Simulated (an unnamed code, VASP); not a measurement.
# Cross-check of Bi (A7 rhombohedral) between VASP and the unnamed code

Aim: how closely do two programs agree when they are given the same cell, functional and k mesh? The cell is taken from a series of runs on this material, whose earlier steps may have relaxed, scaled, displaced or heated it; both programs get it as it stands.

Calculated with the unnamed code; plane waves, with VASP 6.6.1 beside it; HSE06.

## 1. Set-up

The structure is trigonal, space group R-3m (No. 166). Conventional cell: a = 4.585 Å, b = 4.585 Å, c = 12.144 Å, α = 90.00°, β = 90.00°, γ = 120.00°. Bi has 3 Bi at 3.11 Å nearest.

## 2. The unnamed code: single point, HSE06

The unnamed code runs on its default PAW (the set named soft_2) files.

A single point takes one fixed geometry, so differences don't come from the geometry; what else differs is listed under the comparison.

File input.yaml:

```yaml
crystal:
  lattice:
    - [2.292654783, 1.3236648561, 4.0480296663]
    - [-2.292654783, 1.3236648561, 4.0480296663]
    - [0.0, -2.6473297122, 4.0480296663]
  atoms:
    - { symbol: Bi, position: [0.7663382613, 0.7663382613, 0.7663382613] }
    - { symbol: Bi, position: [0.2336617387, 0.2336617387, 0.2336617387] }
basis:
  ecutwfc: 420
  xc_grid: 2
hamiltonian:
  xc: hse06
kpoints:
  mp_grid: { grid: [6, 6, 6] }
scf:
  occupations: { method: fermi_dirac, width: 0.05 }
  max_iter: 150
output:
  forces: true
  stress: true
checkpoint:
  write: "../hse06.run"
  compress: false
  write_wavefunctions: false
  write_every: 100000
```

The run is started by

```
$ dft run input.yaml --threads 4 --pin off --max-ram 9420MiB --backend cpu --events-out ev --progress --plain --runs-dir out
```

Numbers of over 12 decimals in the logs are rounded to 6 here.

Output:

```text
Warning: output.stress: scf.convergence.dr2_threshold = 1e-7 eV (the SCF's general default) is looser than the 2e-10 eV advised for a printed stress (1e-10 eV for each atom of the cell: 2). What an SCF threshold leaves in a stress goes as its square root, and in the free energy as the threshold itself, and one threshold admits the most on a small cell: [figures from the program's tests cut] Set scf.convergence.dr2_threshold to 2e-10 eV or tighter. The threshold is an SCF's pass mark: one that does not reach it within its budget of iterations ends unconverged, or closes short of it on a stop that the run arms, and scf.convergence.dr2_threshold's page says what that costs each kind of run
Warning: output.stress: scf.exx.energy_threshold = 1e-6 eV is looser than the 2e-8 eV advised for a stress under a hybrid functional (1e-8 eV for each atom of the cell: 2). Every SCF of the exchange loop can meet its threshold on dr2 while the loop round them stops early: no threshold on dr2 bounds what that leaves in the stress. Set scf.exx.energy_threshold to 2e-8 eV or tighter. The threshold is the loop's pass mark: a loop that does not reach it within its budget of cycles ends unconverged, and scf.exx.energy_threshold's page has the law
Engine: dft, aarch64-unknown-linux-gnu
Pseudopotentials: kind: paw
Pseudopotential: Bi, paw, valence charge 15, recommended cutoff 420 eV (normal), Bi.paw
Functional definition: HSE06
  parameter a = 0.25
  parameter omega = 0.11/bohr
  exchange = pbe_x - a*pbe_x_sr(omega) + a*exact_x_sr(omega)
  correlation = pbe_c
Crystal: 2 atoms, lattice volume = 73.707 Å³
Basis set: ecut = 420 eV, 1465 PW (Γ), exchange–correlation on 72×72×72 points (8 copies of the dense FFT grid, shifted against one another)
Bands: 19, of which v1, the nominal top of the filled ones, is band 15 counted from 1 (14 counted from 0)
Symmetry: 12 space group operations
Space group: R-3m (ITA 166), of the structure as read, at distance tolerance 4.2e-5 Å
k-points: 32 of 216
Non-local potential: Bi, projectors of the file, l = 0: 2, l = 1: 2, l = 2: 2, l = 3: 2
PAW form: soft (Blöchl's): semilocal exchange-correlation on the pseudo side does not see the compensation charge
PAW frozen core: Bi, regenerated for the run's functional, and the local potential with it (the file was generated under x = pbe(κ = 0.804, μ = 0.219515), c = pbe(β = 0.066725))
PAW one-centre angular grid: Bi, 590 points (default); XC on 64 Gauss nodes
Initial density: superposition of atomic densities (neutral atoms: chi_scale 0, normalization atom), corrected by the library's trained network
Initial wavefunctions: pseudopotential atomic-orbital guess
Functional: x = pbe(κ = 0.804, μ = 0.219515), c = pbe(β = 0.066725), warm-up for x = pbe(κ = 0.804, μ = 0.219515) + 0.25 (exact − pbe) at short range (hse, ω = 0.207870 Å⁻¹), c = pbe(β = 0.066725); HSE06 as pw.x's `hse` composes it (authors' and Libxc's form: `xc: wpbeh`)
SCF iter   1: F=—  HF=-24793.125410 eV  |F-HF|=—  |Δ(HF+E_count)|=         —  Δρ=9.72e-4  dr2=6.58e-4  ethr=1.77e-3  ⟨swp⟩=11.3  Hψ=2656  notcnv=0
preconditioner: auto → none  [insulator: Δε(μ)=0.599 eV  Ē_g=20.201 eV  σ=0.050 eV  W_gap=0.70  n_scr=14 (ndim 8)  ℏωp=23.7 eV  f_vac=0.007  D(μ)=0.43/eV (n_scr^D=0)]
SCF iter   2: F=—  HF=-24793.126978 eV  |F-HF|=—  |Δ(HF+E_count)|=   1.57e-3  Δρ=4.52e-4  dr2=1.34e-4  ethr=2.19e-6  ⟨swp⟩=4.8  Hψ=2205  notcnv=0  defer=11
SCF iter   3: F=—  HF=-24793.127095 eV  |F-HF|=—  |Δ(HF+E_count)|=   1.17e-4  Δρ=1.72e-4  dr2=2.48e-5  ethr=4.46e-7  ⟨swp⟩=3.1  Hψ=1270  notcnv=0  defer=4
iter 4 solved again at ethr=2.48e-9 eV; its pass at ethr=8.28e-8 eV (dr2=7.44e-7 eV) is discarded
SCF iter   4: F=—  HF=-24793.127101 eV  |F-HF|=—  |Δ(HF+E_count)|=   6.05e-6  Δρ=3.90e-5  dr2=7.20e-7  ethr=2.48e-9  ⟨swp⟩=3.4  Hψ=2761  notcnv=0  defer=2
SCF iter   5: F=—  HF=-24793.127101 eV  |F-HF|=—  |Δ(HF+E_count)|=   5.49e-7  Δρ=7.61e-6  dr2=8.52e-8  ethr=2.40e-9  ⟨swp⟩=3.2  Hψ=1371  notcnv=0  defer=2
SCF iter   6: F=—  HF=-24793.127101 eV  |F-HF|=—  |Δ(HF+E_count)|=   2.48e-8  Δρ=2.22e-6  dr2=5.44e-9  ethr=2.84e-10  ⟨swp⟩=3.0  Hψ=1406  notcnv=0
SCF iter   7: F=-24793.127101 eV  HF=-24793.127101 eV  |F-HF|=1.60e-10  |Δ(HF+E_count)|=  7.93e-10  Δρ=5.45e-7  dr2=2.67e-10  ethr=1.81e-11  ⟨swp⟩=3.8  Hψ=1568  notcnv=0
SCF 1 converged in 7 iterations: F = -24793.127101 eV  dr2 = 2.67e-10
  greatest PAW one-centre occupation: 0.987 electrons in one spin orbital (limit 2), on the Bi atom at site 1 (counted from 0), in its partial waves of l = 2
Initial density: handed on by an earlier stage of this run
Initial wavefunctions: those handed on with the density
Functional: x = pbe(κ = 0.804, μ = 0.219515) + 0.25 (exact − pbe) at short range (hse, ω = 0.207870 Å⁻¹), c = pbe(β = 0.066725); HSE06 as pw.x's `hse` composes it (authors' and Libxc's form: `xc: wpbeh`)
Exchange kernel: α = 0.2500, screened, ω = 0.2079 Å⁻¹, Wigner–Seitz truncation, v(0) = 1046.9113 eV·Å³, q-mesh 6×6×6, nearest image of the exchange supercell L = 27.51 Å, pair-density grid 18×18×18, without the augmentation charges, whose exchange is taken in its separable form by FFT convolution over the k-point mesh (sized by the pseudopotential files, 27×27×30 at the most), smooth part of the exact exchange by density-matrix convolution
Frozen-core exchange: fock
iter 1 solved again at ethr=1.92e-5 eV; its pass at ethr=1.00e-1 eV (dr2=5.77e-3 eV) is discarded
SCF iter   1: F=—  HF=-24800.611216 eV  |F-HF|=—  |Δ(HF+E_count)|=         —  Δρ=4.12e-3  dr2=6.79e-3  ethr=1.92e-5  ⟨swp⟩=5.0  Hψ=3328  notcnv=0
preconditioner: auto → none  [insulator: Δε(μ)=0.752 eV  Ē_g=9.590 eV  σ=0.050 eV  W_gap=0.66  n_scr=14 (ndim 8)  ℏωp=13.6 eV  f_vac=0.004  D(μ)=0.43/eV (n_scr^D=0)]
[...]
SCF iter   4: F=—  HF=-24800.615202 eV  |F-HF|=—  |Δ(HF+E_count)|=   1.96e-5  Δρ=1.60e-4  dr2=2.99e-5  ethr=8.43e-7  ⟨swp⟩=2.8  Hψ=1125  notcnv=0
SCF iter   5: F=—  HF=-24800.615337 eV  |F-HF|=—  |Δ(HF+E_count)|=   1.35e-4  Δρ=9.02e-5  dr2=5.12e-6  ethr=2.82e-8  ⟨swp⟩=4.2  Hψ=1951  notcnv=0
SCF iter   6: F=-24800.615337 eV  HF=-24800.615337 eV  |F-HF|=2.78e-8  |Δ(HF+E_count)|=   1.99e-7  Δρ=1.60e-5  dr2=1.35e-6  ethr=1.30e-8  ⟨swp⟩=3.0  Hψ=1221  notcnv=0
SCF 2 stopped early in 6 iterations: F = -24800.615337 eV  dr2 = 1.35e-6
  Residual-converged pass: ⟨swp⟩=4.1  Hψ=1984  notcnv=0  max |occ|·‖R‖ = 6.4e-6 eV (tolerance 6.7e-6 eV)  dr2=1.37e-6  dr2_onsite=3.64e-8  max |Δocc| = 2.0e-9
hybrid outer 1: dexx = +6.241e-3 eV, tail = 1.78e-5 eV
Exchange kernel: α = 0.2500, screened, ω = 0.2079 Å⁻¹, Wigner–Seitz truncation, v(0) = 1046.9113 eV·Å³, q-mesh 6×6×6, nearest image of the exchange supercell L = 27.51 Å, pair-density grid 18×18×18, without the augmentation charges, whose exchange is taken in its separable form by FFT convolution over the k-point mesh (sized by the pseudopotential files, 27×27×30 at the most), smooth part of the exact exchange by density-matrix convolution
Frozen-core exchange: fock
SCF iter   1: F=—  HF=-24800.615223 eV  |F-HF|=—  |Δ(HF+E_count)|=         —  Δρ=2.44e-5  dr2=5.10e-7  ethr=2.97e-7  ⟨swp⟩=4.7  Hψ=1412  notcnv=0
preconditioner: auto → none  [insulator: Δε(μ)=0.736 eV  Ē_g=9.592 eV  σ=0.050 eV  W_gap=0.57  n_scr=14 (ndim 8)  ℏωp=13.6 eV  f_vac=0.004  D(μ)=0.40/eV (n_scr^D=0)]
SCF iter   2: F=—  HF=-24800.615224 eV  |F-HF|=—  |Δ(HF+E_count)|=   9.54e-7  Δρ=1.50e-5  dr2=1.31e-7  ethr=1.41e-9  ⟨swp⟩=4.5  Hψ=1761  notcnv=0
SCF iter   3: F=—  HF=-24800.615224 eV  |F-HF|=—  |Δ(HF+E_count)|=   1.16e-8  Δρ=5.59e-6  dr2=1.29e-8  ethr=3.43e-10  ⟨swp⟩=2.5  Hψ=1149  notcnv=0  defer=11
SCF iter   4: F=—  HF=-24800.615224 eV  |F-HF|=—  |Δ(HF+E_count)|=   4.90e-8  Δρ=1.48e-6  dr2=2.89e-9  ethr=2.56e-11  ⟨swp⟩=4.6  Hψ=2112  notcnv=0  defer=11
SCF iter   5: F=—  HF=-24800.615224 eV  |F-HF|=—  |Δ(HF+E_count)|=  5.35e-10  Δρ=7.86e-7  dr2=1.09e-9  ethr=8.61e-12  ⟨swp⟩=3.9  Hψ=1632  notcnv=0
SCF iter   6: F=—  HF=-24800.615224 eV  |F-HF|=—  |Δ(HF+E_count)|=  2.84e-10  Δρ=1.07e-7  dr2=2.15e-10  ethr=2.61e-12  ⟨swp⟩=3.0  Hψ=1538  notcnv=0
SCF iter   7: F=-24800.615224 eV  HF=-24800.615224 eV  |F-HF|=2.18e-11  |Δ(HF+E_count)|=   1.34e-9  Δρ=2.60e-7  dr2=6.66e-11  ethr=1.00e-12  ⟨swp⟩=4.0  Hψ=1354  notcnv=0
SCF 3 converged in 7 iterations: F = -24800.615224 eV  dr2 = 6.66e-11
  Residual-converged pass: ⟨swp⟩=3.7  Hψ=1595  notcnv=0  max |occ|·‖R‖ = 2.6e-7 eV (tolerance 2.7e-7 eV)  dr2=6.61e-11  dr2_onsite=2.51e-12  max |Δocc| = 2.0e-13
hybrid outer 2: dexx = +6.217e-7 eV, tail = 5.06e-9 eV, Δε = 1.73e-3 eV (about 3.64e-5 eV left of the loop's levels), ΔF = 7.29e-3 eV/Å (tail 6.93e-4)
hybrid SCF converged: 2 outer / 13 inner (+7 warm-up), last move |dexx| = 6.22e-7 eV, tail = 5.06e-9 eV
Stability not checked: this state was not tested for a lower state beside it, because the functional holds exact exchange (a hybrid, or Hartree-Fock), whose exchange loop this test does not read (fock_operator; see scf.lower_state_search)
Free energy (F): -24800.615224 eV
Frozen-core exchange: fock
Harris-Foulkes:  -24800.615224 eV  (|F-HF|=2.18e-11)
Internal energy: -24800.612038 eV  (E = F + TS)
E sigma→0 (E₀):  -24800.613631 eV
Entropy (-TS):   -0.003186 eV (-1.593 meV/atom)
Fermi energy:    8.820826 eV
--- Per-component energies (eV) ---
  E_band       = -288.135557
  E_kinetic    = 601.159889
  E_local      = -3183.786255  (includes V_loc(G=0)·N_el)
  E_nonlocal   = 1121.863347
  E_hartree    = 1043.454292
  E_xc         = -241.784724
  E_vxc        = -228.812450  (∫ρ·V_xc dr)
  E_exx        = -69.677433  (= α·E_x^exact, valence–valence)
  E_paw        = -21325.613953  (= ΣΔE_a)
  E_vpaw       = -546.112914  (= ΣTr[D̂ρ^β])
  E_aug_tail   = -0.000873  (compensation charges beyond the density's cutoff)
  E_ewald      = -2746.529232
  E_core_change = 0.302903  (= ΣΔE_core)
  E_smearing   = -0.003186  (= −TS)
  E_closure    = 0.000000  (closes the sum)
  Σ components = -24800.615224   (vs F -24800.615224, Δ=0.00e0)
--- Forces (eV/Å), atoms counted from 1 ---
  atom   1  Bi     0.00000000    -0.00000000     0.32723202
  atom   2  Bi     0.00000000    -0.00000000    -0.32723202
  max |Σ_I F_I| component: 1.11e-16 eV/Å
--- Stress (GPa, compression-positive) ---
       -1.851502       0.000000      -0.000000
        0.000000      -1.851502       0.000000
       -0.000000       0.000000      -1.307227
  P = ⅓ Tr σ = -1.6701 GPa (-16.701 kbar)
--- Band table (eV; the first three rows and the last of 32) ---
  k-point 0: bands = [... 11 lower, 0.7747, 7.1798, 7.5843, 7.5843, 11.6801, 12.1845]
  k-point 1: bands = [... 11 lower, 0.1640, 7.2874, 7.5486, 7.5882, 10.9636, 11.4102]
  k-point 2: bands = [... 11 lower, -1.2322, 7.2694, 7.5199, 8.0162, 9.5480, 10.2994]
  k-point 31: bands = [... 11 lower, -1.8219, 8.0992, 8.1981, 8.1981, 9.7181, 9.8451]
  guard bands above this table: 2 of the run's 19 bands. The solve was not asked for them (output.publish_guard_bands: true or output.eigenvalues: true publishes all)
```

The job ended after 91 s (4 threads of Arm Neoverse V2, overloaded host; peak memory 1.9 GiB).

The run ends at a pressure of -1.67 GPa, with forces up to 0.33 eV/Å.

(Part 1 of 2 ends here.)

[Lines on the potential files, build, host, timing and source positions are cut from VASP's logs without a mark.]

[Logs are printed without paths, hosts, clocks, repeated set-up lines and the standing remarks that a program may print on its own settings, such as how far it seeks lower states.]

[Hosts, paths, dates, database ids (printed as entryN), source tags and the programs' standing remarks are cut or masked in the printed files.]

[VASP runs that did not converge can be left out without a line of their own.]
